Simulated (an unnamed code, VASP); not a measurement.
# Al11O16 (start site: Al_i (8-fold void)) in two plane-wave programs

Wanted: the spread between two codes on one cell, functional and k mesh. The structure shown is the start of the unnamed-code relaxation below; VASP solves that cell, so the two are compared at the walk's first step.

Calculated with the unnamed code; plane waves, with VASP 6.6.1 beside it; PBEsol.

## Step 1: Starting point

The cell holds 81 atoms: 33 Al and 48 O. Cell: a = 10.280 Å, b = 10.280 Å, c = 10.280 Å, α = 55.3°, β = 55.3°, γ = 55.3°. It derives from Al2O3 (Al2O3 (R-3c)). Nearest the centre at fractional (0.495, 0.496, 0.009): Al33 at 0.05 Å, O60 at 1.89 Å, Al6 at 1.92 Å, Al27 at 1.94 Å, O39 at 1.95 Å, O68 at 1.96 Å, O76 at 2.02 Å, O49 at 2.03 Å. The cell carries charge +3.

As a file:

```
Al O
1.0
     4.77387    2.75619    8.67654
    -4.77387    2.75619    8.67654
     0.00000   -5.51239    8.67654
Al O
33 48
Direct
  0.32560 0.32890 0.31906
  0.42660 0.41995 0.42914
  0.07064 0.07240 0.07327
  0.17902 0.16978 0.17734
  0.32800 0.31821 0.82622
  0.42570 0.42145 0.93177
  0.07402 0.07911 0.57335
  0.17458 0.17673 0.68121
  0.32427 0.82832 0.31813
  0.42378 0.93023 0.42134
  0.07863 0.57083 0.07002
  0.17817 0.67182 0.17363
  0.32219 0.82056 0.83018
  0.42274 0.93015 0.92219
  0.07951 0.56929 0.57435
  0.17822 0.67971 0.66999
  0.81922 0.32772 0.32176
  0.92081 0.42462 0.43022
  0.57482 0.07412 0.06858
  0.67633 0.17326 0.17312
  0.81848 0.32714 0.82301
  0.92047 0.42870 0.92997
  0.57711 0.07457 0.56785
  0.67337 0.17496 0.68225
  0.82053 0.82766 0.32025
  0.92102 0.92840 0.43049
  0.57598 0.56855 0.07843
  0.67503 0.67726 0.17117
  0.82604 0.82664 0.82488
  0.92455 0.92535 0.93190
  0.57108 0.58006 0.57090
  0.67802 0.67225 0.67320
  0.49944 0.49477 0.01060
  0.21966 0.03407 0.37409
  0.46675 0.12429 0.27982
  0.02878 0.36950 0.22248
  0.36887 0.22580 0.02911
  0.11892 0.28122 0.47472
  0.27397 0.47516 0.12194
  0.22766 0.02557 0.87545
  0.47198 0.13041 0.77694
  0.02718 0.37780 0.71654
  0.37611 0.22217 0.52247
  0.11938 0.27724 0.97589
  0.28201 0.46700 0.62783
  0.21780 0.53118 0.37226
  0.47170 0.62085 0.27717
  0.03321 0.87239 0.21792
  0.37301 0.72540 0.03126
  0.12255 0.77734 0.47812
  0.27610 0.97800 0.12095
  0.22153 0.53272 0.86955
  0.47422 0.62922 0.77229
  0.03137 0.86911 0.72202
  0.37432 0.72809 0.52583
  0.12273 0.77324 0.97587
  0.28287 0.96696 0.62646
  0.72305 0.02377 0.37317
  0.96972 0.12037 0.28222
  0.53164 0.37465 0.21630
  0.88018 0.21982 0.02905
  0.62639 0.27736 0.46686
  0.77275 0.47430 0.12388
  0.71767 0.03300 0.87259
  0.96769 0.13074 0.77799
  0.53405 0.37124 0.72066
  0.87684 0.22704 0.52365
  0.61869 0.28003 0.97496
  0.77826 0.46714 0.62480
  0.72109 0.52379 0.38098
  0.97649 0.62118 0.28056
  0.53125 0.87495 0.22425
  0.87074 0.72453 0.03248
  0.63017 0.77696 0.46697
  0.77400 0.97629 0.12179
  0.72102 0.52527 0.87301
  0.97626 0.61954 0.78033
  0.52865 0.87978 0.71646
  0.87109 0.72229 0.53373
  0.62766 0.77163 0.97463
  0.77457 0.96828 0.62876
```

## Step 2: unnamed code: relaxation, PBEsol

The unnamed code runs on its default PAW (the set named soft_2) files.

The two programs are compared at the cell with which this relaxation starts, whose forces are those of its first step.

input.yaml reads:

```yaml
crystal:
  lattice:
    - [2.38693371, 1.37809682, 4.33826903]
    - [-2.38693371, 1.37809682, 4.33826903]
    - [0.0, -2.75619364, 4.33826903]
  atoms:
    - { symbol: Al, position: [0.64792089, 0.64792089, 0.64792089] }
    - { symbol: Al, position: [0.85207911, 0.85207911, 0.85207911] }
    - { symbol: Al, position: [0.14792089, 0.14792089, 0.14792089] }
    - { symbol: Al, position: [0.35207911, 0.35207911, 0.35207911] }
    - { symbol: O, position: [0.44414023, 0.05585977, 0.75] }
    - { symbol: O, position: [0.94414023, 0.25, 0.55585977] }
    - { symbol: O, position: [0.05585977, 0.75, 0.44414023] }
    - { symbol: O, position: [0.75, 0.44414023, 0.05585977] }
    - { symbol: O, position: [0.25, 0.55585977, 0.94414023] }
    - { symbol: O, position: [0.55585977, 0.94414023, 0.25] }
  supercell: [2, 2, 2]
  defects:
    - { interstitial: { symbol: Al, position: [0.494839, 0.495925, 0.009237] } }
total_charge: 3
basis:
  ecutwfc: 420
  xc_grid: 2
hamiltonian:
  xc: pbesol
kpoints:
  mp_grid: { grid: [1, 1, 1], shift: [0.25, 0.25, 0.25] }
scf:
  occupations: { method: fixed }
  max_iter: 60
output:
  forces: true
  charged_corrections: { epsilon: [3.3, 3.3, 3.26], static_epsilon: [9.72, 9.72, 11.81] }
relax:
  f_tol: 0.02
  max_steps: 80
  random_displacement: { amplitude: 0.05, seed: 5296 }
checkpoint:
  write: "../qp3.relax.run"
  compress: false
  write_wavefunctions: true
  write_every: 100000
```

On the command line:

```sh
> dft run input.yaml --threads 8 --pin off --max-ram 22609MiB --backend cpu --events-out ev --progress --plain --runs-dir out
```

Numbers of over 12 decimals in the logs are rounded to 6 here.

The log of the run:

```text
Engine: dft, aarch64-unknown-linux-gnu
Pseudopotentials: kind: paw
Pseudopotential: Al, paw, valence charge 3, recommended cutoff 420 eV (normal), Al.paw
Pseudopotential: O, paw, valence charge 6, recommended cutoff 420 eV (normal), O.paw
Functional definition: PBEsol
  exchange = pbesol_x
  correlation = pbesol_c
Crystal: 81 atoms, lattice volume = 684.980 Å³
Basis set: ecut = 420 eV, 13367 PW (Γ), exchange–correlation on 144×144×144 points (8 copies of the dense FFT grid, shifted against one another)
Bands: 273, of which v1, the nominal top of the filled ones, is band 192 counted from 1 (191 counted from 0)
Symmetry: 1 space group operations
k-points: 1
Non-local potential: Al, projectors of the file, l = 0: 2, l = 1: 2, l = 2: 1
Non-local potential: O, projectors of the file, l = 0: 2, l = 1: 2, l = 2: 1
PAW form: soft (Blöchl's): semilocal exchange-correlation on the pseudo side does not see the compensation charge
PAW frozen core: Al, regenerated for the run's functional, and the local potential with it (the file was generated under x = pbe(κ = 0.804, μ = 0.219515), c = pbe(β = 0.066725))
PAW frozen core: O, regenerated for the run's functional, and the local potential with it (the file was generated under x = pbe(κ = 0.804, μ = 0.219515), c = pbe(β = 0.066725))
PAW one-centre angular grid: Al, 110 points (default); XC on 64 Gauss nodes
PAW one-centre angular grid: O, 110 points (default); XC on 64 Gauss nodes
Initial density: superposition of atomic densities (neutral atoms scaled as one to the charged cell's electrons: chi_scale 0, normalization atom), corrected by the library's trained network
Initial wavefunctions: pseudopotential atomic-orbital guess
Functional: x = pbesol(κ = 0.804, μ = 0.123457), c = pbesol(β = 0.046)
SCF iter   1: F=—  HF=-44375.727022 eV  |F-HF|=—  |Δ(HF+E_count)|=         —  Δρ=1.14e-2  dr2=3.62e0  ethr=1.77e-3  ⟨swp⟩=5.0  Hψ=887  notcnv=0  defer=79
preconditioner: auto → Resta (q_TF=auto, 2.477 Å⁻¹)  ε∞=3.6  [insulator: Δε(μ)=4.591 eV  Ē_g=17.395 eV  n_scr=174 (ndim 8)  ℏωp=27.8 eV  f_vac=0.000  ε∞_Penn≈3.6]
SCF iter   2: F=—  HF=-44374.765751 eV  |F-HF|=—  |Δ(HF+E_count)|=   9.61e-1  Δρ=5.80e-3  dr2=8.75e-1  ethr=9.43e-4  ⟨swp⟩=3.0  Hψ=285  notcnv=0  defer=79
SCF iter   3: F=—  HF=-44374.501463 eV  |F-HF|=—  |Δ(HF+E_count)|=   2.64e-1  Δρ=2.68e-3  dr2=4.89e-2  ethr=2.28e-4  ⟨swp⟩=4.0  Hψ=585  notcnv=0  defer=79
SCF iter   4: F=—  HF=-44374.486164 eV  |F-HF|=—  |Δ(HF+E_count)|=   1.53e-2  Δρ=1.30e-3  dr2=7.98e-3  ethr=1.27e-5  ⟨swp⟩=3.0  Hψ=428  notcnv=0  defer=79
SCF iter   5: F=—  HF=-44374.484481 eV  |F-HF|=—  |Δ(HF+E_count)|=   1.68e-3  Δρ=4.10e-4  dr2=1.12e-3  ethr=2.08e-6  ⟨swp⟩=2.0  Hψ=391  notcnv=0  defer=79
SCF iter   6: F=—  HF=-44374.484155 eV  |F-HF|=—  |Δ(HF+E_count)|=   3.26e-4  Δρ=1.04e-4  dr2=9.17e-5  ethr=2.92e-7  ⟨swp⟩=2.0  Hψ=385  notcnv=0  defer=79
SCF iter   7: F=-44374.484136 eV  HF=-44374.484141 eV  |F-HF|=4.08e-6  |Δ(HF+E_count)|=   1.47e-5  Δρ=3.35e-5  dr2=7.52e-6  ethr=2.60e-9  ⟨swp⟩=3.0  Hψ=882  notcnv=0
SCF 1 converged in 7 iterations: F = -44374.484136 eV  dr2 = 7.52e-6
  greatest PAW one-centre occupation: 0.867 electrons in one spin orbital (limit 2), on the O atom at site 9 (counted from 0), in its partial waves of l = 0
relax step   1: F+E_penalty+E_count = -44374.48413643 eV  Δ(F+E_penalty+E_count) = +0.000e0 eV  max|allowed force component| = 1.619e1 eV/Å  Δτ_max = 0.0000 Å  (7 SCF iters, dr2 threshold 1.00e-5 eV, accepted)
Initial density: handed on by an earlier stage of this run
Initial wavefunctions: those handed on with the density
iter 1 solved again at ethr=1.69e-4 eV; its pass at ethr=3.10e-3 eV (dr2=6.47e-1 eV) is discarded
SCF iter   1: F=—  HF=-44382.909692 eV  |F-HF|=—  |Δ(HF+E_count)|=         —  Δρ=9.24e-3  dr2=6.47e-1  ethr=1.69e-4  ⟨swp⟩=2.0  Hψ=1055  notcnv=0  defer=79
preconditioner: auto → Resta (q_TF=auto, 2.477 Å⁻¹)  ε∞=3.6  [insulator: Δε(μ)=4.833 eV  Ē_g=17.324 eV  n_scr=174 (ndim 8)  ℏωp=27.8 eV  f_vac=0.000  ε∞_Penn≈3.6]
SCF iter   2: F=—  HF=-44382.745653 eV  |F-HF|=—  |Δ(HF+E_count)|=   1.64e-1  Δρ=4.66e-3  dr2=1.68e-1  ethr=1.69e-4  ⟨swp⟩=3.0  Hψ=346  notcnv=0  defer=79
SCF iter   3: F=—  HF=-44382.697660 eV  |F-HF|=—  |Δ(HF+E_count)|=   4.80e-2  Δρ=1.85e-3  dr2=2.33e-2  ethr=4.38e-5  ⟨swp⟩=3.0  Hψ=427  notcnv=0  defer=79
SCF iter   4: F=—  HF=-44382.691712 eV  |F-HF|=—  |Δ(HF+E_count)|=   5.95e-3  Δρ=4.94e-4  dr2=1.48e-3  ethr=6.06e-6  ⟨swp⟩=3.0  Hψ=391  notcnv=0  defer=79
SCF iter   5: F=—  HF=-44382.691447 eV  |F-HF|=—  |Δ(HF+E_count)|=   2.65e-4  Δρ=2.29e-4  dr2=2.43e-4  ethr=3.86e-7  ⟨swp⟩=2.0  Hψ=390  notcnv=0  defer=79
SCF iter   6: F=-44382.691390 eV  HF=-44382.691390 eV  |F-HF|=3.80e-8  |Δ(HF+E_count)|=   5.70e-5  Δρ=4.79e-5  dr2=9.95e-6  ethr=2.60e-8  ⟨swp⟩=2.0  Hψ=811  notcnv=0
SCF 2 converged in 6 iterations: F = -44382.691390 eV  dr2 = 9.95e-6
[...]
--- Relaxed structure (5 steps of the walk, 5 accepted, 0 SCFs on fresh bases) ---
  F+E_penalty+E_count = -44385.89333084 eV   max|allowed force component| = 1.308e-2 eV/Å
  atoms:
    - { symbol: Al, position: [0.318016, 0.318083, 0.332413] }
    - { symbol: Al, position: [0.424053, 0.426938, 0.428543] }
    - { symbol: Al, position: [0.072313, 0.073221, 0.074592] }
    - { symbol: Al, position: [0.174113, 0.173541, 0.177440] }
    - { symbol: O, position: [0.222489, 0.027769, 0.374351] }
    - { symbol: O, position: [0.473621, 0.128128, 0.274741] }
    - { symbol: O, position: [0.032813, 0.374161, 0.221049] }
    - { symbol: O, position: [0.375693, 0.213426, 0.024497] }
    - { symbol: O, position: [0.122120, 0.277861, 0.474657] }
    - { symbol: O, position: [0.295663, 0.464474, 0.115266] }
    - { symbol: Al, position: [0.316030, 0.316334, 0.816282] }
    - { symbol: Al, position: [0.410527, 0.410730, 0.910714] }
    - { symbol: Al, position: [0.072661, 0.072979, 0.572923] }
    - { symbol: Al, position: [0.175750, 0.176135, 0.676007] }
    - { symbol: O, position: [0.223305, 0.023741, 0.876424] }
    - { symbol: O, position: [0.472191, 0.123683, 0.772967] }
    - { symbol: O, position: [0.023385, 0.376534, 0.723558] }
    - { symbol: O, position: [0.376197, 0.223622, 0.523664] }
    - { symbol: O, position: [0.123381, 0.273018, 0.972431] }
    - { symbol: O, position: [0.272695, 0.472486, 0.623644] }
    - { symbol: Al, position: [0.322012, 0.825349, 0.326199] }
    - { symbol: Al, position: [0.424799, 0.927176, 0.426548] }
    - { symbol: Al, position: [0.070973, 0.575424, 0.072735] }
    - { symbol: Al, position: [0.166984, 0.681488, 0.181676] }
    - { symbol: O, position: [0.224680, 0.525871, 0.371605] }
    - { symbol: O, position: [0.474925, 0.623767, 0.286335] }
    - { symbol: O, position: [0.024778, 0.877375, 0.221894] }
    - { symbol: O, position: [0.384122, 0.703839, 0.035301] }
    - { symbol: O, position: [0.125078, 0.776994, 0.471988] }
    - { symbol: O, position: [0.278387, 0.966691, 0.125587] }
    - { symbol: Al, position: [0.317759, 0.832521, 0.818236] }
    - { symbol: Al, position: [0.426651, 0.928544, 0.924329] }
    - { symbol: Al, position: [0.072874, 0.574693, 0.572569] }
    - { symbol: Al, position: [0.173239, 0.677487, 0.674376] }
    - { symbol: O, position: [0.213170, 0.524552, 0.875921] }
    - { symbol: O, position: [0.464131, 0.615367, 0.795904] }
    - { symbol: O, position: [0.027461, 0.874413, 0.722737] }
    - { symbol: O, position: [0.373856, 0.721104, 0.533043] }
    - { symbol: O, position: [0.127829, 0.774823, 0.973870] }
    - { symbol: O, position: [0.277508, 0.974734, 0.622375] }
    - { symbol: Al, position: [0.825948, 0.322326, 0.325320] }
    - { symbol: Al, position: [0.926305, 0.425146, 0.427086] }
    - { symbol: Al, position: [0.572509, 0.071206, 0.075375] }
    - { symbol: Al, position: [0.681415, 0.167308, 0.181415] }
[...]
- { symbol: Al, position: [0.832158, 0.318333, 0.818004] }
    - { symbol: Al, position: [0.928226, 0.424396, 0.926911] }
    - { symbol: Al, position: [0.574371, 0.072596, 0.573145] }
    - { symbol: Al, position: [0.677182, 0.174411, 0.673470] }
[...]
- { symbol: Al, position: [0.823405, 0.823733, 0.323656] }
    - { symbol: Al, position: [0.926528, 0.926839, 0.426753] }
    - { symbol: Al, position: [0.588688, 0.588968, 0.089021] }
    - { symbol: Al, position: [0.683151, 0.683465, 0.183396] }
[...]
- { symbol: O, position: [0.622992, 0.776182, 0.476002] }
    - { symbol: O, position: [0.775859, 0.976091, 0.123217] }
    - { symbol: Al, position: [0.825060, 0.826260, 0.822264] }
    - { symbol: Al, position: [0.926873, 0.926610, 0.925062] }
    - { symbol: Al, position: [0.575127, 0.572832, 0.571170] }
    - { symbol: Al, position: [0.681187, 0.681724, 0.667229] }
    - { symbol: O, position: [0.703485, 0.535357, 0.884402] }
    - { symbol: O, position: [0.966377, 0.625654, 0.778639] }
    - { symbol: O, position: [0.525525, 0.871663, 0.724933] }
    - { symbol: O, position: [0.877053, 0.721980, 0.525010] }
    - { symbol: O, position: [0.623487, 0.786332, 0.975197] }
    - { symbol: O, position: [0.776687, 0.972009, 0.625345] }
    - { symbol: Al, position: [0.499560, 0.499958, -0.0001865] }
```

Elapsed: 25 s, on 8 threads of Arm Neoverse V2, shared host; peak memory 1.4 GiB.

## Step 3: VASP: single point, PBEsol, start cell, pair 1

The same cell, functional and mesh now go to VASP, with its own data sets.

Lines of VASP's logs that name or quote its potential files are left out.

INCAR reads:

```
SYSTEM = Al11O16
PREC = Accurate
ENCUT = 520
EDIFF = 1E-06
NELM = 120
ISMEAR = 0
SIGMA = 0.01
LREAL = Auto
ALGO = Normal
GGA = PS
NELECT = 384
NBANDS = 248
LORBIT = 11
LWAVE = .FALSE.
LCHARG = .FALSE.
ISIF = 2
ISYM = 0
LASPH = .TRUE.
GGA_COMPAT = .FALSE.
EFERMI = MIDGAP
NCORE = 2
```

POSCAR reads:

```
Al11O16
1.0
    4.7738674274      2.7561936443      8.6765380597
   -4.7738674274      2.7561936443      8.6765380597
    0.0000000000     -5.5123872885      8.6765380597
Al O
33 48
Direct
    0.3256007552      0.3289016428      0.3190592855
    0.4265953465      0.4199479059      0.4291420410
    0.0706399854      0.0723980987      0.0732727287
    0.1790243458      0.1697840390      0.1773399440
    0.3279980080      0.3182134883      0.8262224297
    0.4256999055      0.4214503112      0.9317690819
    0.0740175737      0.0791146989      0.5733499899
    0.1745846554      0.1767252678      0.6812096068
    0.3242744751      0.8283217778      0.3181315780
    0.4237793738      0.9302310164      0.4213410108
    0.0786348359      0.5708265517      0.0700160073
    0.1781718074      0.6718172712      0.1736313953
    0.3221921748      0.8205577110      0.8301807788
    0.4227376861      0.9301485090      0.9221874419
    0.0795080358      0.5692914317      0.5743502412
    0.1782159994      0.6797079316      0.6699898416
    0.8192150763      0.3277186040      0.3217624647
    0.9208109834      0.4246210418      0.4302205328
    0.5748236774      0.0741176908      0.0685768352
    0.6763316305      0.1732631988      0.1731182550
    0.8184844734      0.3271415453      0.8230142249
    0.9204746392      0.4286993573      0.9299672766
    0.5771075756      0.0745699504      0.5678536887
    0.6733727691      0.1749554930      0.6822508593
    0.8205297408      0.8276583426      0.3202495448
    0.9210168676      0.9283968380      0.4304941175
    0.5759763212      0.5685481719      0.0784297458
    0.6750253066      0.6772645812      0.1711702652
    0.8260384687      0.8266440574      0.8248760177
    0.9245529373      0.9253508229      0.9318960584
    0.5710813916      0.5800565047      0.5709001905
    0.6780190623      0.6722455463      0.6732046459
    0.4994391861      0.4947677116      0.0106026173
    0.2196598129      0.0340704530      0.3740934079
    0.4667537116      0.1242942645      0.2798191771
    0.0287813734      0.3694971609      0.2224841435
    0.3688694044      0.2257981922      0.0291057289
    0.1189222652      0.2812233789      0.4747233357
    0.2739717672      0.4751583344      0.1219447382
    0.2276572806      0.0255716520      0.8754524531
    0.4719793869      0.1304060138      0.7769368494
    0.0271825123      0.3777980301      0.7165439565
    0.3761070545      0.2221668769      0.5224734142
    0.1193776921      0.2772427798      0.9758945702
    0.2820112408      0.4670008773      0.6278311480
    0.2178019198      0.5311830563      0.3722631454
    0.4716967292      0.6208483365      0.2771651711
    0.0332121533      0.8723866928      0.2179198814
    0.3730057737      0.7254034943      0.0312562660
    0.1225450608      0.7773414177      0.4781179650
    0.2761035511      0.9779967333      0.1209521752
    0.2215326873      0.5327248230      0.8695506149
    0.4742181352      0.6292165744      0.7722947447
    0.0313699041      0.8691059872      0.7220189221
    0.3743186943      0.7280857449      0.5258291838
    0.1227289830      0.7732351077      0.9758725668
    0.2828715968      0.9669605560      0.6264582395
    0.7230482749      0.0237668116      0.3731666313
    0.9697213179      0.1203726375      0.2822214678
    0.5316423963      0.3746497669      0.2162996970
    0.8801845915      0.2198233544      0.0290467453
    0.6263868937      0.2773640050      0.4668571616
    0.7727543765      0.4742982460      0.1238774557
    0.7176749740      0.0330009546      0.8725853195
    0.9676888996      0.1307435799      0.7779882643
    0.5340537076      0.3712358222      0.7206567754
    0.8768404706      0.2270406914      0.5236548326
    0.6186917687      0.2800269388      0.9749621186
    0.7782634797      0.4671385851      0.6247977646
    0.7210941935      0.5237933647      0.3809823341
    0.9764934235      0.6211789901      0.2805593060
    0.5312476926      0.8749518329      0.2242466159
    0.8707388962      0.7245276722      0.0324802245
    0.6301748518      0.7769594056      0.4669652842
    0.7740013472      0.9762941453      0.1217850410
    0.7210173094      0.5252745465      0.8730138940
    0.9762630912      0.6195435077      0.7803339606
    0.5286527988      0.8797819462      0.7164625208
    0.8710863304      0.7222897811      0.5337297540
    0.6276642327      0.7716309453      0.9746291751
    0.7745735182      0.9682822908      0.6287599043
```

KPOINTS reads:

```
Points of the shifted mesh
1
Reciprocal
 0.2500000000  0.2500000000  0.2500000000 1
```

The projector-augmented-wave data sets are Al and O (PBE family, release 64).

On the command line:

```sh
> mpirun -np 8 vasp_std
```

The log of the run:

```text
[banner, memory and clock lines left out]
running    8 mpi-ranks, on    1 nodes
[...]
|                                                                             |
|               ----> ADVICE to this user running VASP <----                  |
|                                                                             |
|     You enforced a specific xc type in the INCAR file but a different       |
|     [... a line on the potential file left out ...]
|     I HOPE YOU KNOW WHAT YOU ARE DOING!                                     |
|                                                                             |

 LDA part: xc-table for (Slater+PW92), standard interpolation
 POSCAR, INCAR and KPOINTS ok, starting setup
[...]
entering main loop
       N       E                     dE             d eps       ncg     rms          rms(c)
DAV:   1     0.200235648794E+04    0.20024E+04   -0.20369E+05   496   0.148E+03
DAV:   2    -0.559402200661E+03   -0.25618E+04   -0.24917E+04   592   0.321E+02
DAV:   3    -0.702919804148E+03   -0.14352E+03   -0.14271E+03   600   0.796E+01
DAV:   4    -0.704644705187E+03   -0.17249E+01   -0.17203E+01   584   0.947E+00
DAV:   5    -0.704673852156E+03   -0.29147E-01   -0.29119E-01   592   0.117E+00BRMIX: very serious problems
 the old and the new charge density differ
 old charge density:   387.00000 new  384.00000
    0.459E+01
DAV:   6    -0.648682018932E+03    0.55992E+02   -0.22353E+02   576   0.297E+01    0.170E+01
DAV:   7    -0.648258081393E+03    0.42394E+00   -0.10125E+01   592   0.698E+00    0.949E+00
DAV:   8    -0.647808276974E+03    0.44980E+00   -0.11328E+00   592   0.289E+00    0.306E+00
DAV:   9    -0.647720048414E+03    0.88229E-01   -0.17872E-01   592   0.163E+00    0.753E-01
[...]
DAV:  15    -0.647726704988E+03    0.66841E-05   -0.81319E-05   584   0.235E-02    0.112E-02
DAV:  16    -0.647726703036E+03    0.19520E-05   -0.13676E-05   560   0.104E-02    0.558E-03
DAV:  17    -0.647726703261E+03   -0.22451E-06   -0.57285E-06   520   0.571E-03
   1 F= -.64772670E+03 E0= -.64772670E+03  d E =0.000000E+00
```

From OUTCAR (step 3):

```text
  FREE ENERGIE OF THE ION-ELECTRON SYSTEM (eV)
  ---------------------------------------------------
  free  energy   TOTEN  =      -647.7267032607 eV

  energy  without entropy=     -647.7267032607  energy(sigma->0) =     -647.72670326
```

The run ends at a pressure of -3.38 GPa, with forces up to 16 eV/Å.

(Continued in part 2 of 3.)

[Lines on the potential files, build, host, timing and source positions are cut from VASP's logs without a mark.]

[Logs are printed without paths, hosts, clocks, repeated set-up lines and the standing remarks that a program may print on its own settings, such as how far it seeks lower states.]

[Hosts, paths, dates, database ids (printed as entryN), source tags and the programs' standing remarks are cut or masked in the printed files.]

[VASP runs that did not converge can be left out without a line of their own.]
